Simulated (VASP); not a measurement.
Given:

HgSe has the cubic space group F-43m (No. 216), the zinc blende structure, Pearson symbol cF8. Lattice parameters: a = b = c = 6.489 Å, α = β = γ = 90.00°. Hg on 4a sees 4 Se at 2.810 Å (tetrahedral). Se on 4d is coordinated by 4 Hg at 2.810 Å (tetrahedral). (Neighbours: up to the widest gap in distance over summed covalent radii, below 1.35, at either atom; cation-cation and far metal-metal contacts left out.)
(The calculation used a cell of 2 atoms; values per cell refer to that cell.)

All values below come from vdW-DF2, VASP's PBE PAW potentials (set 64) (plane waves; VASP). Settings: 520 eV cut-off, 10×10×10 Γ-centred mesh, first-order Methfessel-Paxton smearing of 0.10 eV, potentials Hg Se.

Problem. Give the energy at these volumes per atom, relative to the lowest: 32.08, 33.10, 34.12, 35.15, 36.17 Å³.

Solution. 14.7, 3.5, 0.0, 2.8, 11.0 meV/atom. A third-order Birch-Murnaghan fit gives B0 = 33.0 GPa and B0′ = 5.1.

Measured: bulk modulus 50.0 GPa (computed value off by -33.9 %), as given by Cormac Toher et al., Physical Review Materials (2017), arXiv:1611.05714; a 6.085 Å at 293 K (computed value off by +6.6 %), as given by Cardona et al., (2009), arXiv:0908.2634. The calculation is for a static lattice, while the measured bulk modulus, a hold thermal and zero-point effects, which are part of the difference.

The compound is HgSe in the zinc blende structure. It was relaxed first, which changed the volume by +22 %.
